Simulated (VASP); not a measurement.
# NaYCl4 (F-43m) in VASP: a series of runs

The runs below take NaYCl4 through single point, relaxation of cell and atoms, with PBE.

All numbers are computed with VASP 6.6.1; they aren't measurements. Logs are shortened: lines on timing, memory, paths and dates and some standing lists are left out, and cuts for length are marked.

## (1) The cell of the first run

It takes space group F-43m (No. 216, cubic). The conventional cell has a = 8.436 Å, b = 8.436 Å, c = 8.436 Å, α = 90.00°, β = 90.00°, γ = 90.00°. Na (site symmetry -43m) has 12 Cl at 3.50 Å and 4 Y at 3.65 Å within 4.6 Å. Y (site symmetry -43m) has 12 Cl at 3.50 Å and 4 Na at 3.65 Å within 4.6 Å. Cl (site symmetry 3m) has 6 Cl at 2.98 to 2.99 Å and 3 Na at 3.50 Å and 3 Y at 3.50 Å within 3.9 Å.

The cell was generated, and may not be a known phase.

## (2) Single point, PBE

Contents of INCAR:

```
SYSTEM = NaYCl4
PREC = Accurate
ENCUT = 520
EDIFF = 1E-7
ISMEAR = 0
SIGMA = 0.1
LREAL = .FALSE.
LASPH = .TRUE.
NELM = 100
ALGO = Normal
ISIF = 2
LWAVE = .FALSE.
LCHARG = .FALSE.
GGA = PE
NBANDS = 32
```

Contents of KPOINTS:

```
regular mesh
0
G
  8 8 8
  0 0 0
```

Contents of POSCAR:

```
NaYCl4
1.0
    0.0000000000      4.2178914699      4.2178914699
    4.2178914699      0.0000000000      4.2178914699
    4.2178914699      4.2178914699      0.0000000000
Na Y Cl
1 1 4
Direct
    0.0000000000      0.0000000000      0.0000000000
    0.7500000000      0.7500000000      0.7500000000
    0.8753348684      0.3748883772      0.3748883772
    0.3748883772      0.3748883772      0.3748883772
    0.3748883772      0.8753348684      0.3748883772
    0.3748883772      0.3748883772      0.8753348684
```

Potentials or basis: VASP PAW PBE potentials, release 64 (Na_pv, Y_sv, Cl).

On the command line:

```
cat potpaw_PBE.64/Na_pv/POTCAR potpaw_PBE.64/Y_sv/POTCAR potpaw_PBE.64/Cl/POTCAR > POTCAR
mpirun -np 1 vasp_std > vasp.out
```

OUTCAR:

```text
SYSTEM = NaYCl4
   PREC = Accurate
   ENCUT = 520
   EDIFF = 1E-7
   ISMEAR = 0
   LREAL = .FALSE.
   LASPH = .TRUE.
   NELM = 100
   ISIF = 2
   GGA = PE

 ion  position               nearest neighbor table
   1  0.000  0.000  0.000-
   2  0.750  0.750  0.750-   3 3.50   5 3.50   6 3.50   4 3.50   4 3.50   4 3.50   3 3.50   6 3.50
                             5 3.50   3 3.50   5 3.50   6 3.50
   3  0.875  0.375  0.375-   2 3.50   2 3.50   2 3.50
   4  0.375  0.375  0.375-   2 3.50   2 3.50   2 3.50
   5  0.375  0.875  0.375-   2 3.50   2 3.50   2 3.50
   6  0.375  0.375  0.875-   2 3.50   2 3.50   2 3.50

  LATTYP: Found a face centered cubic cell.
 ALAT       =     8.4357829398

  Lattice vectors:

 A1 = (   0.0000000000,   4.2178914699,   4.2178914699)
 A2 = (   4.2178914699,   0.0000000000,   4.2178914699)
 A3 = (   4.2178914699,   4.2178914699,   0.0000000000)

Analysis of symmetry for initial positions (statically):
=====================================================================
 Subroutine PRICEL returns:
 Original cell was already a primitive cell.

 Routine SETGRP: Setting up the symmetry group for a
 face centered cubic supercell.

 Subroutine GETGRP returns: Found 24 space group operations
 (whereof 24 operations were pure point group operations)
 out of a pool of 48 trial point group operations.

The static configuration has the point symmetry T_d .

Analysis of symmetry for dynamics (positions and initial velocities):
=====================================================================
 Subroutine PRICEL returns:
 Original cell was already a primitive cell.

 Routine SETGRP: Setting up the symmetry group for a
 face centered cubic supercell.

 Subroutine GETGRP returns: Found 24 space group operations
 (whereof 24 operations were pure point group operations)
 out of a pool of 48 trial point group operations.

The dynamic configuration has the point symmetry T_d .

 Subroutine INISYM returns: Found 24 space group operations
 (whereof 24 operations are pure point group operations),
 and found     1 'primitive' translations

----------------------------------------------------------------------------------------

                                     Primitive cell

  volume of cell :     150.0777

  direct lattice vectors                    reciprocal lattice vectors
     0.000000000  4.217891470  4.217891470    -0.118542642  0.118542642  0.118542642
     4.217891470  0.000000000  4.217891470     0.118542642 -0.118542642  0.118542642
     4.217891470  4.217891470  0.000000000     0.118542642  0.118542642 -0.118542642

  length of vectors
     5.964999321  5.964999321  5.964999321     0.205321879  0.205321879  0.205321879

  position of ions in fractional coordinates (direct lattice)
     0.000000000  0.000000000  0.000000000
     0.750000000  0.750000000  0.750000000
     0.875334868  0.374888377  0.374888377
     0.374888377  0.374888377  0.374888377
     0.374888377  0.875334868  0.374888377
     0.374888377  0.374888377  0.875334868

  ion indices of the primitive-cell ions
   primitive index   ion index
                 1           1
                 2           2
                 3           3
                 4           4
                 5           5
                 6           6

----------------------------------------------------------------------------------------

 KPOINTS: regular mesh

Automatic generation of k-mesh.
 Grid dimensions read from file:
 generate k-points for:    8    8    8

 Generating k-lattice:

  Cartesian coordinates                     Fractional coordinates (reciprocal lattice)
    -0.014817830  0.014817830  0.014817830     0.125000000  0.000000000  0.000000000
     0.014817830 -0.014817830  0.014817830     0.000000000  0.125000000  0.000000000
     0.014817830  0.014817830 -0.014817830     0.000000000  0.000000000  0.125000000

  Length of vectors
     0.025665235  0.025665235  0.025665235

  Shift w.r.t. Gamma in fractional coordinates (k-lattice)
     0.000000000  0.000000000  0.000000000

 Subroutine IBZKPT returns following result:
 ===========================================

 Found     29 irreducible k-points:

 Following reciprocal coordinates:
            Coordinates               Weight
  0.000000  0.000000  0.000000      1.000000
  0.125000  0.000000  0.000000      8.000000
  0.250000  0.000000  0.000000      8.000000
  0.375000  0.000000  0.000000      8.000000
  0.500000  0.000000  0.000000      4.000000
  0.125000  0.125000  0.000000      6.000000
[... 16 lines left out ...]
  0.500000  0.250000  0.125000     48.000000
 -0.375000  0.250000  0.125000     24.000000
 [... further k-points ...]
   k-points           NKPTS =     29   k-points in BZ     NKDIM =     29   number of bands    NBANDS=     32
   number of dos      NEDOS =    301   number of ions     NIONS =      6
   total plane-waves  NPLWV = 110592
   dimension x,y,z NGX =    48 NGY =   48 NGZ =   48
   dimension x,y,z NGXF=    96 NGYF=   96 NGZF=   96
   ions per type =               1   1   4
   NGX,Y,Z   is equivalent  to a cutoff of  13.38, 13.38, 13.38 a.u.
   NGXF,Y,Z  is equivalent  to a cutoff of  26.76, 26.76, 26.76 a.u.
 SYSTEM =  NaYCl4
   PREC   = accura    normal or accurate (medium, high low for compatibility)
   ISTART =      0    job   : 0-new  1-cont  2-samecut
   ICHARG =      2    charge: 1-file 2-atom 10-const
   ISPIN  =      1    spin polarized calculation?
   LNONCOLLINEAR =      F non collinear calculations
   LSORBIT =      F    spin-orbit coupling
   LASPH  =      T    aspherical Exc in radial PAW
   ENCUT  =  520.0 eV  38.22 Ry    6.18 a.u.  11.09 11.09 11.09*2*pi/ulx,y,z
   NELM   =    100;   NELMIN=  2; NELMDL= -5     # of ELM steps
   EDIFF  = 0.1E-06   stopping-criterion for ELM
   LREAL  =      F    real-space projection
   EDIFFG = 0.1E-05   stopping-criterion for IOM
   NSW    =      0    number of steps for IOM
   IBRION =     -1    ionic relax: 0-MD 1-quasi-New 2-CG
   NFREE  =      0    steps in history (QN), initial steepest desc. (CG)
   ISIF   =      2    stress and relaxation
   ISYM   =      2    0-nonsym 1-usesym 2-fastsym
   POTIM  = 0.5000    time-step for ionic-motion
   TEBEG  =    0.0;   TEEND  =   0.0 temperature during run
   PSTRESS=    0.0 pullay stress
   NELECT =      46.0000    total number of electrons
   NUPDOWN=      -1.0000    fix difference up-down
   EMIN   =  10.00;   EMAX   =-10.00  energy-range for DOS
   EFERMI =   0.00;   METHOD = LEGACY
   ISMEAR =     0;   SIGMA  =   0.10  broadening in eV -4-tet -1-fermi 0-gaus
   EFERMI_NEDOS =   21; number of points for ismear=-14 and -15
   IALGO  =     38    algorithm
   IMIX   =      4    mixing-type and parameters
     AMIX     =   0.40;   BMIX     =  1.00
     AMIX_MAG =   1.60;   BMIX_MAG =  1.00
  volume/ion in A,a.u.               =      25.01       168.80
  Fermi-wavevector in a.u.,A,eV,Ry     =   1.103796  2.085871 16.576862  1.218365
  Thomas-Fermi vector in A             =   2.240259
   LORBIT       =      0    0 simple, 1 ext, 2 COOP (PROOUT), +10 PAW based schemes
   GGA     = PE    functional components
   LHFCALC =     F    Hartree Fock is set to
   AEXX    =    0.0000 exact exchange contribution
   IVDW    =     0    specifies the selected vdW correction
   LEPSILON=     F    determine dielectric tensor
   LRPA    =     F    only Hartree local field effects (RPA)
 non-spin polarized calculation
 Gauss-broadening in eV      SIGMA  =   0.10
  energy-cutoff  :      520.00
  volume of cell :      150.08
 maximum number of plane-waves:      4088
 NGX is ok and might be reduce to    48
   NGX = 23   NGY = 23   NGZ = 23

 number of electron      46.0000008 magnetization

 Free energy of the ion-electron system (eV)
  ---------------------------------------------------
  ext. energy  EPLUGINS =         0.00000000
  ---------------------------------------------------
  free energy    TOTEN  =       -17.97022052 eV

  energy without entropy =      -17.94793086  energy(sigma->0) =      -17.95907569

 E-fermi :   3.1013     XC(G=0):  -8.7333

 val. band max:        3.0935995710   @ k =  -0.1250   0.1250   0.0000
 cond. band min:       3.1142788981   @ k =   0.5000   0.1250   0.0000
 fundamental gap:      0.0206793270
 Fermi energy:         3.1012709731

 k-point     1 :       0.0000    0.0000    0.0000
  band No.  band energies     occupation
      1     -42.8408      2.00000
      2     -22.6528      2.00000
      3     -22.6528      2.00000
      4     -22.6528      2.00000
      5     -22.4173      2.00000
      6     -22.4173      2.00000
[... 24 lines left out ...]
     31       6.8856      0.00000
     32       6.8856      0.00000

 k-point     2 :       0.1250    0.0000    0.0000
  band No.  band energies     occupation
      1     -42.8408      2.00000
      2     -22.6530      2.00000
      3     -22.6529      2.00000
      4     -22.6529      2.00000
      5     -22.4174      2.00000
      6     -22.4172      2.00000
[... 24 lines left out ...]
     31       7.0513      0.00000
     32       7.0513      0.00000

 k-point     3 :       0.2500    0.0000    0.0000
  band No.  band energies     occupation
      1     -42.8408      2.00000
      2     -22.6535      2.00000
      3     -22.6531      2.00000
      4     -22.6531      2.00000
      5     -22.4175      2.00000
      6     -22.4170      2.00000
[... 24 lines left out ...]
     31       7.4896      0.00000
     32       7.4896      0.00000

 k-point     4 :       0.3750    0.0000    0.0000
  band No.  band energies     occupation
      1     -42.8407      2.00000
      2     -22.6540      2.00000
      3     -22.6534      2.00000
      4     -22.6534      2.00000
      5     -22.4177      2.00000
      6     -22.4168      2.00000
[... 654 lines left out ...]
     31       7.5229      0.00000
     32       7.7619      0.00000

 k-point    23 :       0.5000    0.2500    0.1250
  band No.  band energies     occupation
      1     -42.8407      2.00000
      2     -22.6548      2.00000
      3     -22.6538      2.00000
      4     -22.6527      2.00000
      5     -22.4182      2.00000
      6     -22.4166      2.00000
[... 24 lines left out ...]
     31       7.5796      0.00000
     32       8.1622      0.00000

 k-point    24 :      -0.3750    0.2500    0.1250
  band No.  band energies     occupation
      1     -42.8407      2.00000
      2     -22.6550      2.00000
      3     -22.6539      2.00000
      4     -22.6527      2.00000
      5     -22.4183      2.00000
      6     -22.4166      2.00000
[... 24 lines left out ...]
     31       7.4813      0.00000
     32       8.3584      0.00000

 [... further k-points ...]

------------------------ aborting loop because EDIFF is reached ----------------------------------------

  FORCE on cell =-STRESS in cart. coord.  units (eV):
  Direction    XX          YY          ZZ          XY          YZ          ZX
  --------------------------------------------------------------------------------------
  -------------------------------------------------------------------------------------
  Total       -0.0573045     -0.0573045     -0.0573045      0.0000000      0.0000000      0.0000000
  in kB       -0.6117626     -0.6117626     -0.6117626      0.0000000      0.0000000      0.0000000
  external PRESSURE =      -0.6117626 kB  Pullay stress =       0.0000000 kB

 VOLUME and BASIS-vectors are now :
 -----------------------------------------------------------------------------
  energy-cutoff  :      520.00
  volume of cell :      150.08
      direct lattice vectors                 reciprocal lattice vectors
     0.000000000  4.217891470  4.217891470    -0.118542642  0.118542642  0.118542642
     4.217891470  0.000000000  4.217891470     0.118542642 -0.118542642  0.118542642
     4.217891470  4.217891470  0.000000000     0.118542642  0.118542642 -0.118542642

 POSITION                                       TOTAL-FORCE (eV/Angst)
 -----------------------------------------------------------------------------------
      0.00000      0.00000      0.00000         0.000000      0.000000      0.000000
      6.32684      6.32684      6.32684         0.000000      0.000000      0.000000
      3.16248      5.27331      5.27331         0.000245     -0.000245     -0.000245
      3.16248      3.16248      3.16248         0.000245      0.000245      0.000245
      5.27331      3.16248      5.27331        -0.000245      0.000245     -0.000245
      5.27331      5.27331      3.16248        -0.000245     -0.000245      0.000245
 -----------------------------------------------------------------------------------
    total drift:                               -0.000000     -0.000000      0.000000

  FREE ENERGIE OF THE ION-ELECTRON SYSTEM (eV)
  ---------------------------------------------------
  free  energy   TOTEN  =       -17.9702205164 eV

  energy  without entropy=      -17.9479308636  energy(sigma->0) =      -17.95907569
```

Run time: 5.5 min. Hardware: 1 thread of Intel Xeon Platinum 8488C (Sapphire Rapids), shared host; peak memory 0.41 GiB.

What came out:

| Property | Result |
| --- | --- |
| Free energy | -17.9702 eV |
| Pressure | -0.1 GPa |
| Band gap on the k mesh | zero (bands 23 and 24 overlap by 0.11 eV) |

Caveat: semilocal functionals underestimate gaps, and a narrow one can read as zero.

[end of part 1 of 2]

The gap in the log of VASP goes by the Fermi energy; the results here count the filled bands.